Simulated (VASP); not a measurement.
# CdAu (R3m) in VASP: further runs

CdAu is run at these levels: PBEsol, PBEsol+D3(BJ); tasks: single point.

Program: VASP 6.6.1. These are calculated values, not measurements. Logs are shortened: lines on timing, memory, paths and dates and some standing lists are left out, and cuts for length are marked.

**1. The cell of the first run**

It takes space group R3m (No. 160, trigonal). The conventional cell has a = 4.695 Å, b = 4.695 Å, c = 5.750 Å, α = 90.00°, β = 90.00°, γ = 120.00°. Within 3.1 Å of Cd (site symmetry 3m) lie 7 Au at 2.36 to 3.09 Å. Au (site symmetry 3m) has 7 Cd at 2.36 to 3.09 Å within 3.1 Å.

**2. Single point, PBEsol (shortest bond scaled by 0.82)**

File INCAR:

```
PREC     = Accurate       # precision mode
ENCUT    = 630            # plane-wave cutoff, eV
EDIFF    = 1E-6           # SCF threshold, eV
ISMEAR   = -1             # smearing method
SIGMA    = 0.05           # smearing width, eV
LREAL    = False          # projectors in reciprocal space
LASPH    = True           # aspherical terms in the spheres
NELM     = 120            # most SCF steps
ALGO     = Normal         # electronic algorithm
ISIF     = 2              # what is computed and relaxed
LWAVE    = False          # write WAVECAR
LCHARG   = True           # write CHGCAR
GGA      = PS             # functional
LELF     = True           # ELF
LVHAR    = True         
NBANDS   = 26             # bands
GGA_COMPAT= False
```

File KPOINTS:

```
regular mesh
0
Gamma
  9 9 9
```

File POSCAR:

```
CdAu
1.0
    3.3200000000      0.0000000000      0.0000000000
    0.0000000000      3.3200000000      0.0000000000
    0.0000000000      0.0000000000      3.3200000000
Cd Au
1 1
Direct
    0.4550000000      0.4550000000      0.4550000000
    0.0450000000      0.0450000000      0.0450000000
```

Potentials or basis: VASP PAW PBE potentials, release 64 (Cd_sv_GW, Au_sv_GW).

Run with:

```console
cat potpaw_PBE.64/Cd_sv_GW/POTCAR potpaw_PBE.64/Au_sv_GW/POTCAR > POTCAR
mpirun -np 1 vasp_std > vasp.out
```

OUTCAR:

```text
PREC = Accurate
   ENCUT = 630
   EDIFF = 1E-6
   ISMEAR = -1
   LREAL = False
   LASPH = True
   NELM = 120
   ISIF = 2
   GGA = PS

 ion  position               nearest neighbor table
   1  0.455  0.455  0.455-   2 2.36   2 2.75   2 2.75   2 2.75
   2  0.045  0.045  0.045-   1 2.36   1 2.75   1 2.75   1 2.75

  LATTYP: Found a simple cubic cell.
 ALAT       =     3.3200000000

  Lattice vectors:

 A1 = (   3.3200000000,   0.0000000000,   0.0000000000)
 A2 = (   0.0000000000,   3.3200000000,   0.0000000000)
 A3 = (   0.0000000000,   0.0000000000,   3.3200000000)

Analysis of symmetry for initial positions (statically):
=====================================================================
 Subroutine PRICEL returns:
 Original cell was already a primitive cell.

 Routine SETGRP: Setting up the symmetry group for a
 simple cubic supercell.

 Subroutine GETGRP returns: Found  6 space group operations
 (whereof  6 operations were pure point group operations)
 out of a pool of 48 trial point group operations.

The static configuration has the point symmetry C_3v.

Analysis of symmetry for dynamics (positions and initial velocities):
=====================================================================
 Subroutine PRICEL returns:
 Original cell was already a primitive cell.

 Routine SETGRP: Setting up the symmetry group for a
 simple cubic supercell.

 Subroutine GETGRP returns: Found  6 space group operations
 (whereof  6 operations were pure point group operations)
 out of a pool of 48 trial point group operations.

The dynamic configuration has the point symmetry C_3v.

 Subroutine INISYM returns: Found  6 space group operations
 (whereof  6 operations are pure point group operations),
 and found     1 'primitive' translations

----------------------------------------------------------------------------------------

                                     Primitive cell

  volume of cell :      36.5944

  direct lattice vectors                    reciprocal lattice vectors
     3.320000000  0.000000000  0.000000000     0.301204819  0.000000000  0.000000000
     0.000000000  3.320000000  0.000000000     0.000000000  0.301204819  0.000000000
     0.000000000  0.000000000  3.320000000     0.000000000  0.000000000  0.301204819

  length of vectors
     3.320000000  3.320000000  3.320000000     0.301204819  0.301204819  0.301204819

  position of ions in fractional coordinates (direct lattice)
     0.455000000  0.455000000  0.455000000
     0.045000000  0.045000000  0.045000000

  ion indices of the primitive-cell ions
   primitive index   ion index
                 1           1
                 2           2

----------------------------------------------------------------------------------------

 KPOINTS: regular mesh

Automatic generation of k-mesh.
 Grid dimensions read from file:
 generate k-points for:    9    9    9

 Generating k-lattice:

  Cartesian coordinates                     Fractional coordinates (reciprocal lattice)
     0.033467202  0.000000000  0.000000000     0.111111111  0.000000000  0.000000000
     0.000000000  0.033467202  0.000000000     0.000000000  0.111111111  0.000000000
     0.000000000  0.000000000  0.033467202     0.000000000  0.000000000  0.111111111

  Length of vectors
     0.033467202  0.033467202  0.033467202

  Shift w.r.t. Gamma in fractional coordinates (k-lattice)
     0.000000000  0.000000000  0.000000000

 Subroutine IBZKPT returns following result:
 ===========================================

 Found     85 irreducible k-points:

 Following reciprocal coordinates:
            Coordinates               Weight
  0.000000  0.000000  0.000000      1.000000
  0.111111  0.000000  0.000000      6.000000
  0.222222  0.000000  0.000000      6.000000
  0.333333  0.000000  0.000000      6.000000
  0.444444  0.000000  0.000000      6.000000
  0.111111  0.111111  0.000000      6.000000
[... 16 lines left out ...]
 -0.333333  0.444444  0.000000     12.000000
  0.444444  0.444444  0.000000      6.000000
 [... further k-points ...]
   k-points           NKPTS =     85   k-points in BZ     NKDIM =     85   number of bands    NBANDS=     26
   number of dos      NEDOS =    301   number of ions     NIONS =      2
   total plane-waves  NPLWV =  21952
   dimension x,y,z NGX =    28 NGY =   28 NGZ =   28
   dimension x,y,z NGXF=    56 NGYF=   56 NGZF=   56
   ions per type =               1   1
   NGX,Y,Z   is equivalent  to a cutoff of  14.02, 14.02, 14.02 a.u.
   NGXF,Y,Z  is equivalent  to a cutoff of  28.04, 28.04, 28.04 a.u.
 SYSTEM =  unknown system
   PREC   = accura    normal or accurate (medium, high low for compatibility)
   ISTART =      0    job   : 0-new  1-cont  2-samecut
   ICHARG =      2    charge: 1-file 2-atom 10-const
   ISPIN  =      1    spin polarized calculation?
   LNONCOLLINEAR =      F non collinear calculations
   LSORBIT =      F    spin-orbit coupling
   LASPH  =      T    aspherical Exc in radial PAW
   ENCUT  =  630.0 eV  46.30 Ry    6.80 a.u.   6.79  6.79  6.79*2*pi/ulx,y,z
   NELM   =    120;   NELMIN=  2; NELMDL= -5     # of ELM steps
   EDIFF  = 0.1E-05   stopping-criterion for ELM
   LREAL  =      F    real-space projection
   EDIFFG = 0.1E-04   stopping-criterion for IOM
   NSW    =      0    number of steps for IOM
   IBRION =     -1    ionic relax: 0-MD 1-quasi-New 2-CG
   NFREE  =      0    steps in history (QN), initial steepest desc. (CG)
   ISIF   =      2    stress and relaxation
   ISYM   =      2    0-nonsym 1-usesym 2-fastsym
   POTIM  = 0.5000    time-step for ionic-motion
   TEBEG  =    0.0;   TEEND  =   0.0 temperature during run
   PSTRESS=    0.0 pullay stress
   NELECT =      39.0000    total number of electrons
   NUPDOWN=      -1.0000    fix difference up-down
   EMIN   =  10.00;   EMAX   =-10.00  energy-range for DOS
   EFERMI =   0.00;   METHOD = LEGACY
   ISMEAR =    -1;   SIGMA  =   0.05  broadening in eV -4-tet -1-fermi 0-gaus
   EFERMI_NEDOS =   21; number of points for ismear=-14 and -15
   IALGO  =     38    algorithm
   IMIX   =      4    mixing-type and parameters
     AMIX     =   0.40;   BMIX     =  1.00
     AMIX_MAG =   1.60;   BMIX_MAG =  1.00
  volume/ion in A,a.u.               =      18.30       123.48
  Fermi-wavevector in a.u.,A,eV,Ry     =   1.672213  3.160025 38.045925  2.796297
  Thomas-Fermi vector in A             =   2.757400
   LORBIT       =      0    0 simple, 1 ext, 2 COOP (PROOUT), +10 PAW based schemes
   GGA     = PS    functional components
   LHFCALC =     F    Hartree Fock is set to
   AEXX    =    0.0000 exact exchange contribution
   IVDW    =     0    specifies the selected vdW correction
   LEPSILON=     F    determine dielectric tensor
   LRPA    =     F    only Hartree local field effects (RPA)
 non-spin polarized calculation
  energy-cutoff  :      630.00
  volume of cell :       36.59
 maximum number of plane-waves:      1357
   NGX = 13   NGY = 13   NGZ = 13

 number of electron      39.0000017 magnetization

 Free energy of the ion-electron system (eV)
  ---------------------------------------------------
  ext. energy  EPLUGINS =         0.00000000
  ---------------------------------------------------
  free energy    TOTEN  =        -4.14259694 eV

  energy without entropy =       -4.13822322  energy(sigma->0) =       -4.14041008

 E-fermi :   7.9752     XC(G=0): -12.6805

 val. band max:        7.9046764393   @ k =  -0.3333   0.4444   0.4444
 cond. band min:       7.9863390237   @ k =   0.3333   0.2222   0.0000
 fundamental gap:      0.0816625844
 Fermi energy:         7.9752216099

 k-point     1 :       0.0000    0.0000    0.0000
  band No.  band energies     occupation
      1     -98.2246      2.00000
      2     -94.7942      2.00000
      3     -55.9300      2.00000
      4     -55.8562      2.00000
      5     -55.8562      2.00000
      6     -49.5646      2.00000
[... 18 lines left out ...]
     25      19.3743      0.00000
     26      23.7365      0.00000

 k-point     2 :       0.1111    0.0000    0.0000
  band No.  band energies     occupation
      1     -98.2245      2.00000
      2     -94.7941      2.00000
      3     -55.9302      2.00000
      4     -55.8568      2.00000
      5     -55.8561      2.00000
      6     -49.5653      2.00000
[... 18 lines left out ...]
     25      20.3553      0.00000
     26      23.6863      0.00000

 k-point     3 :       0.2222    0.0000    0.0000
  band No.  band energies     occupation
      1     -98.2243      2.00000
      2     -94.7941      2.00000
      3     -55.9309      2.00000
      4     -55.8584      2.00000
      5     -55.8559      2.00000
      6     -49.5674      2.00000
[... 18 lines left out ...]
     25      23.0209      0.00000
     26      23.3208      0.00000

 k-point     4 :       0.3333    0.0000    0.0000
  band No.  band energies     occupation
      1     -98.2242      2.00000
      2     -94.7940      2.00000
      3     -55.9317      2.00000
      4     -55.8602      2.00000
      5     -55.8556      2.00000
      6     -49.5699      2.00000
[... 18 lines left out ...]
     25      21.7395      0.00000
     26      22.2222      0.00000

 k-point     5 :       0.4444    0.0000    0.0000
  band No.  band energies     occupation
      1     -98.2241      2.00000
      2     -94.7939      2.00000
      3     -55.9323      2.00000
      4     -55.8612      2.00000
      5     -55.8555      2.00000
      6     -49.5718      2.00000
[... 18 lines left out ...]
     25      20.1529      0.00000
     26      20.9057      0.00000

 k-point     6 :       0.1111    0.1111    0.0000
  band No.  band energies     occupation
      1     -98.2244      2.00000
      2     -94.7941      2.00000
      3     -55.9304      2.00000
      4     -55.8572      2.00000
      5     -55.8563      2.00000
      6     -49.5662      2.00000
[... 427 lines left out ...]
 k-point    21 :      -0.3333    0.3333    0.0000
  band No.  band energies     occupation
      1     -98.2239      2.00000
      2     -94.7938      2.00000
      3     -55.9339      2.00000
      4     -55.8624      2.00000
      5     -55.8573      2.00000
      6     -49.5735      2.00000
[... 18 lines left out ...]
     25      20.8427      0.00000
     26      22.8630      0.00000

 k-point    22 :       0.4444    0.3333    0.0000
  band No.  band energies     occupation
      1     -98.2238      2.00000
      2     -94.7937      2.00000
      3     -55.9344      2.00000
      4     -55.8636      2.00000
      5     -55.8574      2.00000
      6     -49.5753      2.00000
[... 18 lines left out ...]
     25      20.3093      0.00000
     26      21.5364      0.00000

 k-point    23 :      -0.3333    0.4444    0.0000
  band No.  band energies     occupation
      1     -98.2238      2.00000
      2     -94.7937      2.00000
      3     -55.9345      2.00000
      4     -55.8635      2.00000
      5     -55.8574      2.00000
      6     -49.5751      2.00000
[... 18 lines left out ...]
     25      20.2124      0.00000
     26      21.8021      0.00000

 k-point    24 :       0.4444    0.4444    0.0000
  band No.  band energies     occupation
      1     -98.2237      2.00000
      2     -94.7936      2.00000
      3     -55.9351      2.00000
      4     -55.8645      2.00000
      5     -55.8576      2.00000
      6     -49.5764      2.00000
[... 18 lines left out ...]
     25      20.2604      0.00000
     26      21.3425      0.00000

 [... further k-points ...]
[... 5 lines left out ...]
  --------------------------------------------------------------------------------------
  -------------------------------------------------------------------------------------
  Total        3.4180394      3.4180394      3.4180394      2.6094893      2.6094893      2.6094893
  in kB      149.6488562    149.6488562    149.6488562    114.2488519    114.2488519    114.2488519
  external PRESSURE =     149.6488562 kB  Pullay stress =       0.0000000 kB

 VOLUME and BASIS-vectors are now :
 -----------------------------------------------------------------------------
  energy-cutoff  :      630.00
  volume of cell :       36.59
      direct lattice vectors                 reciprocal lattice vectors
     3.320000000  0.000000000  0.000000000     0.301204819  0.000000000  0.000000000
     0.000000000  3.320000000  0.000000000     0.000000000  0.301204819  0.000000000
     0.000000000  0.000000000  3.320000000     0.000000000  0.000000000  0.301204819

 POSITION                                       TOTAL-FORCE (eV/Angst)
 -----------------------------------------------------------------------------------
      1.51060      1.51060      1.51060         2.517249      2.517249      2.517249
      0.14940      0.14940      0.14940        -2.517249     -2.517249     -2.517249
 -----------------------------------------------------------------------------------
    total drift:                               -0.009350     -0.009350     -0.009350

  FREE ENERGIE OF THE ION-ELECTRON SYSTEM (eV)
  ---------------------------------------------------
  free  energy   TOTEN  =        -4.1425969411 eV

  energy  without entropy=       -4.1382232192  energy(sigma->0) =       -4.14041008
```

Run time: 45 s. Hardware: 1 thread of Intel Xeon 6975P-C (Granite Rapids), shared host; peak memory 0.26 GiB.

What came out:

| Quantity | Value |
| --- | --- |
| Free energy | -4.1426 eV |
| Pressure | 15.0 GPa |
| Largest force | 4.360 eV/Å |
| Band gap on the k mesh | zero (an odd number of electrons rules out a gap without spin polarisation) |

Forces on the atoms (eV/Å):
```
Cd   2.517  2.517  2.517
Au  -2.517 -2.517 -2.517
```

Stress tensor (GPa, compression positive):
```
14.96 11.42 11.42
11.42 14.96 11.42
11.42 11.42 14.96
```

Levels at points of the mesh, in eV from the Fermi level:
```csv
k point,band 17,band 18,band 19,band 20,band 21,band 22
"(0.00, 0.00, 0.00)",-3.88,-3.88,-3.53,5.19,5.39,5.39
```

Caveat: the cell differs from its parent crystal (shortest bond scaled by 0.82); the cell stands under pressure; the PAW data sets were made with another functional, which shifts forces and pressure a little; spin-orbit coupling is left out, which moves the levels of the heavy elements.

[end of part 1 of 2]

The gap in the log of VASP goes by the Fermi energy; the results here count the filled bands.